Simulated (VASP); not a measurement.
# HfAu2 (I4/mmm) in VASP: notebook

HfAu2 is run at these levels: PBEsol; tasks: single point.

Everything below comes from runs of VASP 6.6.1. Logs are shortened: lines on timing, memory, paths and dates and some standing lists are left out, and cuts for length are marked.

## 1. The cell of the first run

It takes space group I4/mmm (No. 139, tetragonal). The conventional cell has a = 3.455 Å, b = 3.455 Å, c = 8.839 Å, α = 90.00°, β = 90.00°, γ = 90.00°. Hf (site symmetry 4/mmm) has 10 Au at 2.86 to 2.93 Å and 4 Hf at 3.45 Å within 3.8 Å. Au (site symmetry 4mm) has 9 Au at 2.84 to 3.45 Å and 5 Hf at 2.86 to 2.93 Å within 3.7 Å.

## 2. Single point, PBEsol (biaxial strain in the a-b plane: -2.0 %, then relaxed in part)

Contents of INCAR:

```
PREC = Accurate
ENCUT = 520
EDIFF = 1E-6
ISMEAR = 0
SIGMA = 0.1
LREAL = False
LASPH = True
NELM = 60
ALGO = Fast
ISIF = 2
LWAVE = False
LCHARG = True
GGA = PS
LELF = True
LVHAR = True
NBANDS = 41
```

Contents of KPOINTS:

```
Automatic mesh
0
Gamma
  10 10 4
```

Contents of POSCAR:

```
HfAu2
1.0
    3.4545056599      0.0000000000      0.0000000000
    0.0000000000      3.4545056599      0.0000000000
    0.0000000000      0.0000000000      8.8390164607
Hf Au
2 4
Direct
    0.0000000000      0.0000000000      0.0000000000
    0.5000000000      0.5000000000      0.5000000000
    0.5000000000      0.5000000000      0.1682711439
    0.0000000000      0.0000000000      0.3317288561
    0.0000000000      0.0000000000      0.6682711439
    0.5000000000      0.5000000000      0.8317288561
```

Potentials or basis: VASP PAW PBE potentials, release 64 (Hf_pv, Au).

Run with:

```
$ cat potpaw_PBE.64/Hf_pv/POTCAR potpaw_PBE.64/Au/POTCAR > POTCAR
$ mpirun -np 1 vasp_std > vasp.out
```

OUTCAR:

```text
PREC = Accurate
   ENCUT = 520
   EDIFF = 1E-6
   ISMEAR = 0
   LREAL = False
   LASPH = True
   NELM = 60
   ISIF = 2
   GGA = PS

 ion  position               nearest neighbor table
   1  0.000  0.000  0.000-   3 2.86   6 2.86   3 2.86   6 2.86   3 2.86   6 2.86   3 2.86   6 2.86
                             5 2.93   4 2.93
   2  0.500  0.500  0.500-   4 2.86   5 2.86   4 2.86   5 2.86   4 2.86   5 2.86   4 2.86   5 2.86
                             3 2.93   6 2.93
   3  0.500  0.500  0.168-   4 2.84   4 2.84   4 2.84   4 2.84   1 2.86   1 2.86   1 2.86   1 2.86
                             2 2.93   6 2.97
   4  0.000  0.000  0.332-   3 2.84   3 2.84   3 2.84   3 2.84   2 2.86   2 2.86   2 2.86   2 2.86
                             1 2.93   5 2.97
   5  0.000  0.000  0.668-   6 2.84   6 2.84   6 2.84   6 2.84   2 2.86   2 2.86   2 2.86   2 2.86
                             1 2.93   4 2.97
   6  0.500  0.500  0.832-   5 2.84   5 2.84   5 2.84   5 2.84   1 2.86   1 2.86   1 2.86   1 2.86
                             2 2.93   3 2.97

  LATTYP: Found a simple tetragonal cell.
 ALAT       =     3.4545056599
 C/A-ratio  =     2.5586921345

  Lattice vectors:

 A1 = (   3.4545056599,   0.0000000000,   0.0000000000)
 A2 = (   0.0000000000,   3.4545056599,   0.0000000000)
 A3 = (   0.0000000000,   0.0000000000,   8.8390164607)

Analysis of symmetry for initial positions (statically):
=====================================================================
 Subroutine PRICEL returns following result:

  LATTYP: Found a body centered tetragonal cell.
 ALAT       =     3.4545056599
 C/A-ratio  =     2.5586921345

  Lattice vectors:

 A1 = (  -1.7272528300,   1.7272528300,   4.4195082303)
 A2 = (   1.7272528300,  -1.7272528300,   4.4195082303)
 A3 = (   1.7272528300,   1.7272528300,  -4.4195082303)

   2 primitive cells build up your supercell.

 Routine SETGRP: Setting up the symmetry group for a
 simple tetragonal supercell.

 Subroutine GETGRP returns: Found 16 space group operations
 (whereof 16 operations were pure point group operations)
 out of a pool of 16 trial point group operations.

The static configuration has the point symmetry D_4h.

Analysis of symmetry for dynamics (positions and initial velocities):
=====================================================================
 Subroutine PRICEL returns following result:

  LATTYP: Found a body centered tetragonal cell.
 ALAT       =     3.4545056599
 C/A-ratio  =     2.5586921345

  Lattice vectors:

 A1 = (  -1.7272528300,   1.7272528300,   4.4195082303)
 A2 = (   1.7272528300,  -1.7272528300,   4.4195082303)
 A3 = (   1.7272528300,   1.7272528300,  -4.4195082303)

   2 primitive cells build up your supercell.

 Routine SETGRP: Setting up the symmetry group for a
 simple tetragonal supercell.

 Subroutine GETGRP returns: Found 16 space group operations
 (whereof 16 operations were pure point group operations)
 out of a pool of 16 trial point group operations.

The dynamic configuration has the point symmetry D_4h.

 Subroutine INISYM returns: Found 16 space group operations
 (whereof 16 operations are pure point group operations),
 and found     2 'primitive' translations

----------------------------------------------------------------------------------------

                                     Primitive cell

  volume of cell :      52.7407

  direct lattice vectors                    reciprocal lattice vectors
    -1.727252830  1.727252830  4.419508230     0.000000000  0.289477019  0.113134759
     1.727252830 -1.727252830  4.419508230     0.289477019  0.000000000  0.113134759
     1.727252830  1.727252830 -4.419508230     0.289477019  0.289477019  0.000000000

  length of vectors
     5.049639361  5.049639361  5.049639361     0.310799643  0.310799643  0.409382326

  position of ions in fractional coordinates (direct lattice)
     0.000000000  0.000000000  0.000000000
     0.668271144  0.668271144  0.000000000
     0.331728856  0.331728856  0.000000000

  ion indices of the primitive-cell ions
   primitive index   ion index
                 1           1
                 2           5
                 3           4

----------------------------------------------------------------------------------------

 KPOINTS: Automatic mesh

Automatic generation of k-mesh.
 Grid dimensions read from file:
 generate k-points for:   10   10    4

 Generating k-lattice:

  Cartesian coordinates                     Fractional coordinates (reciprocal lattice)
     0.028947702  0.000000000  0.000000000     0.100000000  0.000000000  0.000000000
     0.000000000  0.028947702  0.000000000     0.000000000  0.100000000  0.000000000
     0.000000000  0.000000000  0.028283690     0.000000000  0.000000000  0.250000000

  Length of vectors
     0.028947702  0.028947702  0.028283690

  Shift w.r.t. Gamma in fractional coordinates (k-lattice)
     0.000000000  0.000000000  0.000000000

 Subroutine IBZKPT returns following result:
 ===========================================

 Found     63 irreducible k-points:

 Following reciprocal coordinates:
            Coordinates               Weight
  0.000000  0.000000  0.000000      1.000000
  0.100000  0.000000  0.000000      4.000000
  0.200000  0.000000  0.000000      4.000000
  0.300000  0.000000  0.000000      4.000000
  0.400000  0.000000  0.000000      4.000000
  0.500000  0.000000  0.000000      2.000000
[... 16 lines left out ...]
  0.100000  0.000000  0.250000      8.000000
  0.200000  0.000000  0.250000      8.000000
 [... further k-points ...]
   k-points           NKPTS =     63   k-points in BZ     NKDIM =     63   number of bands    NBANDS=     41
   number of dos      NEDOS =    301   number of ions     NIONS =      6
   total plane-waves  NPLWV =  54880
   dimension x,y,z NGX =    28 NGY =   28 NGZ =   70
   dimension x,y,z NGXF=    56 NGYF=   56 NGZF=  140
   ions per type =               2   4
   NGX,Y,Z   is equivalent  to a cutoff of  13.47, 13.47, 13.17 a.u.
   NGXF,Y,Z  is equivalent  to a cutoff of  26.95, 26.95, 26.33 a.u.
 SYSTEM =  unknown system
   PREC   = accura    normal or accurate (medium, high low for compatibility)
   ISTART =      0    job   : 0-new  1-cont  2-samecut
   ICHARG =      2    charge: 1-file 2-atom 10-const
   ISPIN  =      1    spin polarized calculation?
   LNONCOLLINEAR =      F non collinear calculations
   LSORBIT =      F    spin-orbit coupling
   LASPH  =      T    aspherical Exc in radial PAW
   ENCUT  =  520.0 eV  38.22 Ry    6.18 a.u.   6.42  6.42 16.43*2*pi/ulx,y,z
   NELM   =     60;   NELMIN=  2; NELMDL= -5     # of ELM steps
   EDIFF  = 0.1E-05   stopping-criterion for ELM
   LREAL  =      F    real-space projection
   EDIFFG = 0.1E-04   stopping-criterion for IOM
   NSW    =      0    number of steps for IOM
   IBRION =     -1    ionic relax: 0-MD 1-quasi-New 2-CG
   NFREE  =      0    steps in history (QN), initial steepest desc. (CG)
   ISIF   =      2    stress and relaxation
   ISYM   =      2    0-nonsym 1-usesym 2-fastsym
   POTIM  = 0.5000    time-step for ionic-motion
   TEBEG  =    0.0;   TEEND  =   0.0 temperature during run
   PSTRESS=    0.0 pullay stress
   NELECT =      64.0000    total number of electrons
   NUPDOWN=      -1.0000    fix difference up-down
   EMIN   =  10.00;   EMAX   =-10.00  energy-range for DOS
   EFERMI =   0.00;   METHOD = LEGACY
   ISMEAR =     0;   SIGMA  =   0.10  broadening in eV -4-tet -1-fermi 0-gaus
   EFERMI_NEDOS =   21; number of points for ismear=-14 and -15
   IALGO  =     68    algorithm
   IMIX   =      4    mixing-type and parameters
     AMIX     =   0.40;   BMIX     =  1.00
     AMIX_MAG =   1.60;   BMIX_MAG =  1.00
  volume/ion in A,a.u.               =      17.58       118.64
  Fermi-wavevector in a.u.,A,eV,Ry     =   1.385935  2.619038 26.134291  1.920816
  Thomas-Fermi vector in A             =   2.510298
   LORBIT       =      0    0 simple, 1 ext, 2 COOP (PROOUT), +10 PAW based schemes
   GGA     = PS    functional components
   LHFCALC =     F    Hartree Fock is set to
   AEXX    =    0.0000 exact exchange contribution
   IVDW    =     0    specifies the selected vdW correction
   LEPSILON=     F    determine dielectric tensor
   LRPA    =     F    only Hartree local field effects (RPA)
 non-spin polarized calculation
 RMM-DIIS sequential band-by-band and
 Gauss-broadening in eV      SIGMA  =   0.10
  energy-cutoff  :      520.00
  volume of cell :      105.48
 maximum number of plane-waves:      2881
 NGX is ok and might be reduce to    28
   NGX = 13   NGY = 13   NGZ = 33

 number of electron      63.9999988 magnetization

 Free energy of the ion-electron system (eV)
  ---------------------------------------------------
  ext. energy  EPLUGINS =         0.00000000
  ---------------------------------------------------
  free energy    TOTEN  =       -40.39350342 eV

  energy without entropy =      -40.37911257  energy(sigma->0) =      -40.38630800

 E-fermi :   9.1758     XC(G=0): -12.6837

 val. band max:        9.1516846555   @ k =   0.1000   0.0000   0.2500
 cond. band min:       9.1764566997   @ k =   0.1000   0.1000   0.5000
 fundamental gap:      0.0247720441
 Fermi energy:         9.1758384428

 k-point     1 :       0.0000    0.0000    0.0000
  band No.  band energies     occupation
      1     -22.4419      2.00000
      2     -22.4301      2.00000
      3     -22.2937      2.00000
      4     -22.2937      2.00000
      5     -22.2921      2.00000
      6     -22.2921      2.00000
[... 33 lines left out ...]
     40      12.5666      0.00000
     41      13.5185      0.00000

 k-point     2 :       0.1000    0.0000    0.0000
  band No.  band energies     occupation
      1     -22.4391      2.00000
      2     -22.4280      2.00000
      3     -22.3126      2.00000
      4     -22.3109      2.00000
      5     -22.2923      2.00000
      6     -22.2908      2.00000
[... 957 lines left out ...]
     40      12.3448      0.00000
     41      13.6945      0.00000

 k-point    24 :       0.2000    0.0000    0.2500
  band No.  band energies     occupation
      1     -22.4305      2.00000
      2     -22.4240      2.00000
      3     -22.3613      2.00000
      4     -22.3601      2.00000
      5     -22.2885      2.00000
      6     -22.2875      2.00000
[... 33 lines left out ...]
     40      12.1655      0.00000
     41      12.8449      0.00000

 [... further k-points ...]

------------------------ aborting loop because EDIFF is reached ----------------------------------------

  FORCE on cell =-STRESS in cart. coord.  units (eV):
  Direction    XX          YY          ZZ          XY          YZ          ZX
  --------------------------------------------------------------------------------------
  -------------------------------------------------------------------------------------
  Total        2.8462267      2.8462267     -0.6972608      0.0000000      0.0000000      0.0000000
  in kB       43.2318985     43.2318985    -10.5908315      0.0000000      0.0000000      0.0000000
  external PRESSURE =      25.2909885 kB  Pullay stress =       0.0000000 kB

 VOLUME and BASIS-vectors are now :
 -----------------------------------------------------------------------------
  energy-cutoff  :      520.00
  volume of cell :      105.48
      direct lattice vectors                 reciprocal lattice vectors
     3.454505660  0.000000000  0.000000000     0.289477019  0.000000000  0.000000000
     0.000000000  3.454505660  0.000000000     0.000000000  0.289477019  0.000000000
     0.000000000  0.000000000  8.839016461     0.000000000  0.000000000  0.113134759

 POSITION                                       TOTAL-FORCE (eV/Angst)
 -----------------------------------------------------------------------------------
      0.00000      0.00000      0.00000         0.000000     -0.000000      0.000000
      1.72725      1.72725      4.41951         0.000000     -0.000000      0.000000
      1.72725      1.72725      1.48735         0.000000      0.000000     -0.034265
      0.00000      0.00000      2.93216         0.000000      0.000000      0.034265
      0.00000      0.00000      5.90686        -0.000000      0.000000     -0.034265
      1.72725      1.72725      7.35167        -0.000000     -0.000000      0.034265
 -----------------------------------------------------------------------------------
    total drift:                                0.000000      0.000000      0.000000

  FREE ENERGIE OF THE ION-ELECTRON SYSTEM (eV)
  ---------------------------------------------------
  free  energy   TOTEN  =       -40.3935034240 eV

  energy  without entropy=      -40.3791125725  energy(sigma->0) =      -40.38630800
```

Wall time 3 min (1 thread of AMD EPYC 9R45 (Zen 5), shared host); peak memory 0.34 GiB.

Results:

```yaml
Free_energy: -40.3935 eV
Pressure: 2.5 GPa
Largest_force: 0.034 eV/Å
Band_gap_on_the_k_mesh: zero (bands 32 and 33 overlap by 0.58 eV)
```

Forces on the atoms (eV/Å):
```
Hf   0.000  0.000  0.000
Hf   0.000  0.000  0.000
Au   0.000  0.000 -0.034
Au   0.000  0.000  0.034
Au   0.000  0.000 -0.034
Au   0.000  0.000  0.034
```

Caveat: the cell differs from its parent crystal (biaxial strain in the a-b plane: -2.0 %, then relaxed in part); the stress differs along the axes, from -1 to 4 GPa; the PAW data sets were made with another functional, which shifts forces and pressure a little; spin-orbit coupling is left out, which moves the levels of the heavy elements.

(Continued in part 2 of 2.)

The gap in the log of VASP goes by the Fermi energy; the results here count the filled bands.